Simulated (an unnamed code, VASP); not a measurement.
**Si9GeC182 (regrown after partial melting: C with 5 % Si on C sites, (111)) in two plane-wave programs**

Aim: how closely do two programs agree when they are given the same cell, functional and k mesh? Of the first pair: The structure shown is the start of the unnamed-code relaxation below; VASP solves that cell, so the two are compared at the walk's first step.

Program: the unnamed code. Level of theory: plane waves, with VASP 6.6.1 beside it; PBE. Results are calculated unless marked as measured.

### 1. Set-up

The cell holds 192 atoms: 1 Ge, 9 Si and 182 C. Its edges and angles: a = 10.086 Å, b = 8.735 Å, c = 12.823 Å, α = 90.0°, β = 90.0°, γ = 90.0°. It derives from C (diamond C). As first built, before any earlier steps moved the atoms or strained the cell (in the runner's words): A 2 x 1 x 2 block of diamond C (a = 3.566 A), 5 % of C replaced at random by Si with its (111) planes normal to z; the lower 50 % held fixed, the rest melted at 8000 K for 10 ps and cooled to 300 K at 50 K/ps with the Tersoff potential (Tersoff, Phys. Rev. B 39, 5566 (1989)); then all atoms free for 10 ps at 300 K, the cell's length along z at zero stress. . The structure's axis is c. Nearest the centre at fractional (0.862, 0.063, 0.923): Ge1 at 0.00 Å, C168 at 1.73 Å, C130 at 1.73 Å, C120 at 1.75 Å, Si2 at 2.03 Å, C167 at 2.51 Å, C119 at 2.51 Å, Si6 at 2.57 Å.

### 2. The unnamed code: relaxation, PBE

The unnamed code runs on its default PAW (the set named soft_2) files.

The two programs are compared at the cell with which this relaxation starts, whose forces are those of its first step.

input.yaml

```yaml
crystal:
  lattice:
    - [10.08617, 0.0, 0.0]
    - [0.0, 8.73488, 0.0]
    - [0.0, 0.0, 12.82313]
  atoms:
    - { symbol: Ge, position: [0.86221, 0.06284, 0.92349] }
    - { symbol: Si, position: [0.86045, 0.06225, 0.08145] }
    - { symbol: C, position: [0.23979, 0.97379, 0.11363] }
[... 2 atom lines left out ...]
    - { symbol: C, position: [0.98845, 0.97386, 0.23877] }
    - { symbol: C, position: [0.85579, 0.25213, 0.11884] }
[... 2 atom lines left out ...]
    - { symbol: C, position: [0.1118, 0.56247, 0.07459] }
[... 2 atom lines left out ...]
    - { symbol: C, position: [0.23696, 0.48178, 0.11839] }
[... 1 atom line left out ...]
    - { symbol: C, position: [0.11152, 0.7248, 0.11401] }
[... 16 atom lines left out ...]
    - { symbol: C, position: [0.86035, 0.89488, 0.39809] }
[... 11 atom lines left out ...]
    - { symbol: C, position: [0.98609, 0.80299, 0.07237] }
    - { symbol: C, position: [0.23234, 0.81292, 0.94708] }
[... 4 atom lines left out ...]
    - { symbol: C, position: [0.36171, 0.06221, 0.07376] }
    - { symbol: C, position: [0.71856, 0.96716, 0.1179] }
[... 2 atom lines left out ...]
    - { symbol: C, position: [0.48439, 0.98021, 0.23602] }
    - { symbol: C, position: [0.36451, 0.22986, 0.11537] }
[... 2 atom lines left out ...]
    - { symbol: C, position: [0.60661, 0.56033, 0.07487] }
[... 13 atom lines left out ...]
    - { symbol: C, position: [0.61052, 0.39504, 0.39752] }
[... 17 atom lines left out ...]
    - { symbol: C, position: [0.60692, 0.89601, 0.39774] }
    - { symbol: C, position: [0.46874, 0.80876, 0.95973] }
[... 8 atom lines left out ...]
    - { symbol: C, position: [0.22728, 0.97405, 0.73666] }
    - { symbol: C, position: [0.99059, 0.8116, 0.55967] }
    - { symbol: C, position: [0.9795, 0.95137, 0.72915] }
    - { symbol: C, position: [0.85203, 0.22883, 0.60362] }
[... 4 atom lines left out ...]
    - { symbol: C, position: [0.98788, 0.46859, 0.73868] }
[... 1 atom line left out ...]
    - { symbol: C, position: [0.23784, 0.48436, 0.60969] }
[... 8 atom lines left out ...]
    - { symbol: C, position: [0.12106, 0.3986, 0.78732] }
    - { symbol: C, position: [0.11586, 0.40393, 0.91057] }
    - { symbol: Si, position: [0.85167, 0.72307, 0.61077] }
[... 1 atom line left out ...]
    - { symbol: C, position: [0.22867, 0.49408, 0.73347] }
[... 4 atom lines left out ...]
    - { symbol: C, position: [0.86225, 0.8687, 0.897] }
    - { symbol: C, position: [0.86416, 0.38884, 0.77663] }
    - { symbol: C, position: [0.86219, 0.39211, 0.90313] }
    - { symbol: C, position: [0.23677, 0.31409, 0.44376] }
    - { symbol: C, position: [0.37033, 0.23633, 0.60219] }
[... 6 atom lines left out ...]
    - { symbol: C, position: [0.98675, 0.80962, 0.43897] }
    - { symbol: C, position: [0.10796, 0.04486, 0.55936] }
[... 9 atom lines left out ...]
    - { symbol: C, position: [0.60533, 0.89887, 0.75419] }
[... 1 atom line left out ...]
    - { symbol: C, position: [0.3725, 0.23457, 0.7211] }
[... 11 atom lines left out ...]
    - { symbol: C, position: [0.48051, 0.15051, 0.90484] }
[... 1 atom line left out ...]
    - { symbol: C, position: [0.71901, 0.16082, 0.8917] }
    - { symbol: C, position: [0.62042, 0.38128, 0.77026] }
    - { symbol: C, position: [0.60705, 0.39704, 0.90605] }
    - { symbol: C, position: [0.60938, 0.73847, 0.58736] }
    - { symbol: C, position: [0.37851, 0.71841, 0.62053] }
[... 3 atom lines left out ...]
    - { symbol: C, position: [0.47443, 0.64669, 0.92364] }
[... 17 atom lines left out ...]
    - { symbol: C, position: [0.60734, 0.06425, 0.56367] }
kpoints:
  mp_grid: { grid: [1, 2, 1] }
hamiltonian:
  xc: pbe
scf:
  occupations: { method: fermi_dirac, width: 0.05 }
output:
  forces: true
  eigenvalues: true
relax:
  f_tol: 0.05
  max_steps: 90
```

Started as:

```console
$ dft run input.yaml --threads 4 --pin off --max-ram 8192MiB --backend cpu --events-out ev --progress --plain --runs-dir out
```

Numbers of over 12 decimals in the logs are rounded to 6 here.

Output:

```text
Engine: dft, x86_64-unknown-linux-gnu
Pseudopotentials: kind: paw
Pseudopotential: Ge, paw, valence charge 14, recommended cutoff 420 eV (normal), Ge.paw
Pseudopotential: Si, paw, valence charge 4, recommended cutoff 420 eV (normal), Si.paw
Pseudopotential: C, paw, valence charge 4, recommended cutoff 420 eV (normal), C.paw
Functional definition: PBE
  parameter kappa = 0.804
  parameter beta = 0.066725
  exchange = pbe_x(kappa = kappa, mu = beta*pi^2/3)
  correlation = pbe_c(beta = beta)
Crystal: 192 atoms, lattice volume = 1129.737 Å³
Basis set: ecut = 420 eV, 22083 PW (Γ), exchange–correlation on 144×120×180 points (8 copies of the dense FFT grid, shifted against one another)
Bands: 581, of which v1, the nominal top of the filled ones, is band 389 counted from 1 (388 counted from 0)
Symmetry: 1 space group operations
Space group: P1 (ITA 1), of the structure as read, at distance tolerance 1.0e-4 Å
k-points: 2
Non-local potential: Ge, projectors of the file, l = 0: 2, l = 1: 2, l = 2: 3, l = 3: 1
Non-local potential: Si, projectors of the file, l = 0: 2, l = 1: 2, l = 2: 2
Non-local potential: C, projectors of the file, l = 0: 2, l = 1: 2, l = 2: 1
PAW form: soft (Blöchl's): semilocal exchange-correlation on the pseudo side does not see the compensation charge
PAW one-centre angular grid: Ge, 590 points (default); XC on 64 Gauss nodes
PAW one-centre angular grid: Si, 110 points (default); XC on 64 Gauss nodes
PAW one-centre angular grid: C, 110 points (default); XC on 64 Gauss nodes
Initial density: superposition of atomic densities (neutral atoms: chi_scale 0, normalization atom), corrected by the library's trained network
Initial wavefunctions: pseudopotential atomic-orbital guess
Functional: x = pbe(κ = 0.804, μ = 0.219515), c = pbe(β = 0.066725)
SCF iter   1: F=—  HF=-55608.985852 eV  |F-HF|=—  |Δ(HF+E_count)|=         —  Δρ=1.00e-2  dr2=1.91e0  ethr=1.77e-3  ⟨swp⟩=7.0  Hψ=4697  notcnv=0  defer=360
preconditioner: auto → Resta (q_TF=auto, 2.564 Å⁻¹)  ε∞=4.5  [insulator: Δε(μ)=0.320 eV  Ē_g=16.587 eV  σ=0.050 eV  W_gap=0.92  n_scr=336 (ndim 8)  ℏωp=30.8 eV  f_vac=0.000  D(μ)=1.79/eV (n_scr^D=2)  ε∞_Penn≈4.5]
SCF iter   2: F=—  HF=-55608.637642 eV  |F-HF|=—  |Δ(HF+E_count)|=   3.48e-1  Δρ=5.02e-3  dr2=5.24e-1  ethr=2.46e-4  ⟨swp⟩=2.0  Hψ=1358  notcnv=0  defer=370
SCF iter   3: F=—  HF=-55608.508465 eV  |F-HF|=—  |Δ(HF+E_count)|=   1.29e-1  Δρ=8.07e-4  dr2=9.43e-3  ethr=6.73e-5  ⟨swp⟩=2.5  Hψ=1310  notcnv=0  defer=370
SCF iter   4: F=—  HF=-55608.506646 eV  |F-HF|=—  |Δ(HF+E_count)|=   1.82e-3  Δρ=2.17e-4  dr2=6.69e-4  ethr=1.21e-6  ⟨swp⟩=2.0  Hψ=1942  notcnv=0  defer=370
SCF iter   5: F=—  HF=-55608.506581 eV  |F-HF|=—  |Δ(HF+E_count)|=   6.48e-5  Δρ=9.80e-5  dr2=6.86e-5  ethr=8.60e-8  ⟨swp⟩=2.0  Hψ=1570  notcnv=0  defer=370
SCF iter   6: F=-55608.506499 eV  HF=-55608.506523 eV  |F-HF|=2.34e-5  |Δ(HF+E_count)|=   5.82e-5  Δρ=3.85e-5  dr2=2.32e-5  ethr=8.03e-9  ⟨swp⟩=14.5  Hψ=7357  notcnv=0
SCF 1 converged in 6 iterations: F = -55608.506499 eV  dr2 = 2.32e-5
  greatest PAW one-centre occupation: 0.999 electrons in one spin orbital (limit 2), on the Ge atom at site 0 (counted from 0), in its partial waves of l = 2
relax step   1: F+E_penalty+E_count = -55608.50649940 eV  Δ(F+E_penalty+E_count) = +0.000e0 eV  max|allowed force component| = 2.413e0 eV/Å  Δτ_max = 0.0000 Å  (6 SCF iters, dr2 threshold 6.25e-5 eV, accepted)
Initial density: handed on by an earlier stage of this run
Initial wavefunctions: those handed on with the density
iter 1 solved again at ethr=5.98e-6 eV; its pass at ethr=3.10e-3 eV (dr2=4.65e-2 eV) is discarded
SCF iter   1: F=—  HF=-55608.697299 eV  |F-HF|=—  |Δ(HF+E_count)|=         —  Δρ=2.12e-3  dr2=4.58e-2  ethr=5.98e-6  ⟨swp⟩=2.0  Hψ=2807  notcnv=0  defer=367
preconditioner: auto → Resta (q_TF=auto, 2.564 Å⁻¹)  ε∞=4.5  [insulator: Δε(μ)=0.343 eV  Ē_g=16.569 eV  σ=0.050 eV  W_gap=0.94  n_scr=336 (ndim 8)  ℏωp=30.8 eV  f_vac=0.000  D(μ)=1.69/eV (n_scr^D=2)  ε∞_Penn≈4.5]
SCF iter   2: F=—  HF=-55608.688076 eV  |F-HF|=—  |Δ(HF+E_count)|=   9.22e-3  Δρ=1.04e-3  dr2=9.30e-3  ethr=5.89e-6  ⟨swp⟩=2.0  Hψ=1022  notcnv=0  defer=367
SCF iter   3: F=—  HF=-55608.685571 eV  |F-HF|=—  |Δ(HF+E_count)|=   2.50e-3  Δρ=2.08e-4  dr2=7.79e-4  ethr=1.20e-6  ⟨swp⟩=2.0  Hψ=1573  notcnv=0  defer=367
iter 4 did not close the SCF: its close was put off for the readings that it lacked (scf_convergence_deferred on its scf_iter line)
SCF iter   4: F=-55608.685488 eV  HF=-55608.685505 eV  |F-HF|=1.69e-5  |Δ(HF+E_count)|=   6.67e-5  Δρ=5.86e-5  dr2=3.57e-5  ethr=1.00e-7  ⟨swp⟩=2.0  Hψ=1573  notcnv=0  defer=367
iter 5 did not close the SCF: its close was put off for the readings that it lacked (scf_convergence_deferred on its scf_iter line)
[...]
- { symbol: C, position: [0.484735, 0.313855, 0.950748] }
    - { symbol: C, position: [0.487813, 0.310864, 0.074684] }
    - { symbol: C, position: [0.354971, 0.562731, 0.959782] }
    - { symbol: C, position: [0.358665, 0.564717, 0.079198] }
    - { symbol: C, position: [0.606641, 0.894940, 0.278475] }
    - { symbol: C, position: [0.606870, 0.895932, 0.397854] }
    - { symbol: C, position: [0.468835, 0.809058, 0.959796] }
    - { symbol: C, position: [0.481030, 0.814215, 0.077581] }
    - { symbol: C, position: [0.744526, 0.792174, 0.948623] }
    - { symbol: C, position: [0.732804, 0.804732, 0.072784] }
    - { symbol: C, position: [0.604753, 0.078986, 0.944816] }
    - { symbol: C, position: [0.605716, 0.063987, 0.071761] }
    - { symbol: C, position: [0.859040, 0.060597, 0.441654] }
    - { symbol: C, position: [0.857932, 0.060225, 0.563542] }
    - { symbol: Si, position: [0.237766, 0.807524, 0.570439] }
    - { symbol: C, position: [0.227062, 0.974299, 0.736694] }
    - { symbol: C, position: [0.990645, 0.811577, 0.559639] }
    - { symbol: C, position: [0.979252, 0.950722, 0.729166] }
    - { symbol: C, position: [0.851840, 0.228737, 0.603636] }
    - { symbol: C, position: [0.848426, 0.231850, 0.725832] }
    - { symbol: C, position: [0.109407, 0.561946, 0.444512] }
    - { symbol: C, position: [0.107540, 0.556986, 0.568091] }
    - { symbol: C, position: [0.971597, 0.313448, 0.563390] }
    - { symbol: C, position: [0.988081, 0.468199, 0.738523] }
    - { symbol: C, position: [0.249158, 0.322299, 0.565558] }
[...]
- { symbol: Si, position: [0.110275, 0.222631, 0.618373] }
    - { symbol: Si, position: [0.998987, 0.145355, 0.764342] }
[...]
- { symbol: Si, position: [0.217189, 0.181052, 0.780283] }
[...]
- { symbol: Si, position: [0.851797, 0.722758, 0.610452] }
[...]
- { symbol: Si, position: [0.380745, 0.423668, 0.778685] }
[...]
- { symbol: C, position: [0.497276, 0.476049, 0.597797] }
    - { symbol: C, position: [0.477761, 0.983830, 0.729194] }
    - { symbol: Si, position: [0.606301, 0.888450, 0.895994] }
    - { symbol: C, position: [0.481138, 0.813166, 0.439062] }
    - { symbol: C, position: [0.480879, 0.983061, 0.604887] }
    - { symbol: C, position: [0.733783, 0.815275, 0.434906] }
    - { symbol: C, position: [0.601728, 0.758032, 0.696757] }
    - { symbol: C, position: [0.608356, 0.061910, 0.440496] }
    - { symbol: C, position: [0.607223, 0.064213, 0.563638] }
```

The job ended after 3.6 min (4 threads of Intel Xeon Platinum 8488C (Sapphire Rapids), shared host; peak memory 3.9 GiB).

### 3. VASP: single point, PBE, start cell, pair 1

The same cell, functional, mesh and smearing now go to VASP, with its own data sets.

Lines of VASP's logs that name or quote its potential files are left out.

INCAR

```
SYSTEM = Si9GeC182
PREC = Accurate
ENCUT = 520
EDIFF = 1E-06
NELM = 120
ISMEAR = -1
SIGMA = 0.05
LREAL = Auto
ALGO = Normal
GGA = PE
NBANDS = 523
LORBIT = 11
LWAVE = .FALSE.
LCHARG = .FALSE.
ISIF = 2
LASPH = .TRUE.
GGA_COMPAT = .FALSE.
EFERMI = MIDGAP
```

POSCAR

```
Si9GeC182
1.0
   10.0861700000      0.0000000000      0.0000000000
    0.0000000000      8.7348800000      0.0000000000
    0.0000000000      0.0000000000     12.8231300000
Ge Si C
1 9 182
Direct
    0.8622103336      0.0628400161      0.9234874793
    0.8604455408      0.0622447017      0.0814465735
    0.1096551020      0.2271696921      0.1163678447
[... 2 atom lines left out ...]
    0.9999236578      0.1462069313      0.7643999554
    0.2175949840      0.1804947521      0.7801839333
[... 2 atom lines left out ...]
    0.6062558930      0.8883121462      0.8961228655
[... 2 atom lines left out ...]
    0.9993783567      0.9606657447      0.1188711336
[... 1 atom line left out ...]
    0.8557856947      0.2521271042      0.1188399400
[... 16 atom lines left out ...]
    0.8589980141      0.7260546224      0.1140283223
[... 11 atom lines left out ...]
    0.9887697709      0.3197868774      0.9471088572
    0.9736302283      0.3280411408      0.0687897573
[... 4 atom lines left out ...]
    0.9875998521      0.8040408111      0.9448785125
    0.9860928380      0.8029875625      0.0723692265
[... 2 atom lines left out ...]
    0.1172100014      0.0574363929      0.9502906077
    0.1151279425      0.0391304746      0.0697801551
[... 2 atom lines left out ...]
    0.7185581841      0.9671569615      0.1178963326
[... 13 atom lines left out ...]
    0.6102118049      0.2292761893      0.1144728315
[... 17 atom lines left out ...]
    0.7331821692      0.3171995494      0.9430614834
    0.7308720753      0.3164897514      0.0721664679
[... 8 atom lines left out ...]
    0.7446434078      0.7933823933      0.9490974512
    0.7327260992      0.8050139212      0.0729697040
    0.6056808481      0.0783754327      0.9452996265
    0.6058394812      0.0637444361      0.0719013221
[... 4 atom lines left out ...]
    0.9794996515      0.9513696811      0.7291511511
[... 1 atom line left out ...]
    0.8489644731      0.2320581393      0.7258290293
[... 8 atom lines left out ...]
    0.8535053444      0.8765546865      0.7746626604
    0.0117487609      0.1600708882      0.9052392045
    0.2397837831      0.1499848882      0.9203603176
[... 1 atom line left out ...]
    0.1158616204      0.4039322807      0.9105733156
[... 4 atom lines left out ...]
    0.9862911293      0.6376618797      0.9083585677
    0.8466543792      0.7092713352      0.7488967202
    0.8622499918      0.8687011155      0.8969962872
    0.8641635031      0.3888433499      0.7766278592
    0.8621905044      0.3921061308      0.9031336343
[... 6 atom lines left out ...]
    0.1051439744      0.8843510157      0.7761131643
    0.1091692882      0.8916550657      0.9028372948
[... 9 atom lines left out ...]
    0.7334498625      0.9776436539      0.7264373051
[... 1 atom line left out ...]
    0.6053338383      0.8988675288      0.7541918393
[... 11 atom lines left out ...]
    0.6082685499      0.2225903504      0.7275680743
[... 1 atom line left out ...]
    0.4805094501      0.1505115125      0.9048414857
    0.7289387349      0.1448560255      0.7682523690
    0.7190142542      0.1608150312      0.8917011681
    0.6204238080      0.3812759878      0.7702565598
    0.6070490583      0.3970403715      0.9060502389
[... 3 atom lines left out ...]
    0.7343025152      0.6288924404      0.9124839255
[... 17 atom lines left out ...]
    0.6073365807      0.0642481637      0.5636689326
```

KPOINTS

```
Automatic mesh
0
Gamma
1 2 1
0 0 0
```

PAW data sets: Ge_d, Si and C (PBE family, release 64).

Started as:

```console
$ export OMP_NUM_THREADS=3
$ mpirun -np 1 vasp_std
```

Output:

```text
[banner, memory and clock lines left out]
running    1 mpi-ranks, on    1 nodes
[...]
Offloading initialized ...    1 GPUs detected
[...]
LDA part: xc-table for (Slater+PW92), standard interpolation
 POSCAR, INCAR and KPOINTS ok, starting setup
[...]
entering main loop
       N       E                     dE             d eps       ncg     rms          rms(c)
DAV:   1     0.439751065405E+04    0.43975E+04   -0.37754E+05  2522   0.161E+03
DAV:   2    -0.111469064494E+04   -0.55122E+04   -0.49927E+04  2444   0.390E+02
DAV:   3    -0.169844955367E+04   -0.58376E+03   -0.56650E+03  2532   0.116E+02
DAV:   4    -0.172610001725E+04   -0.27650E+02   -0.27386E+02  2648   0.284E+01
[...]
DAV:  20    -0.165247077538E+04   -0.33491E-05   -0.80135E-06  1800   0.244E-03    0.264E-02
DAV:  21    -0.165247076882E+04    0.65588E-05   -0.11163E-04  2304   0.633E-03    0.974E-03
DAV:  22    -0.165247076845E+04    0.36915E-06   -0.49315E-06  1888   0.254E-03
   1 F= -.16524708E+04 E0= -.16524602E+04  d E =-.211469E-01
```

From OUTCAR (step 3):

```text
  FREE ENERGIE OF THE ION-ELECTRON SYSTEM (eV)
  ---------------------------------------------------
  free  energy   TOTEN  =     -1652.4707684514 eV

  energy  without entropy=    -1652.4496215028  energy(sigma->0) =    -1652.46019498

[... 2 further parts left out ...]
[key lines of the parts left out:]
E-fermi :  11.4120
```

The run ends at a pressure of 23.13 GPa, with forces up to 2.4 eV/Å.

(Continued in part 2 of 2.)

[Lines on the potential files, build, host, timing and source positions are cut from VASP's logs without a mark.]

[Logs are printed without paths, hosts, clocks, repeated set-up lines and the standing remarks that a program may print on its own settings, such as how far it seeks lower states.]

[Hosts, paths, dates, database ids (printed as entryN), source tags and the programs' standing remarks are cut or masked in the printed files.]

[VASP runs that did not converge can be left out without a line of their own.]
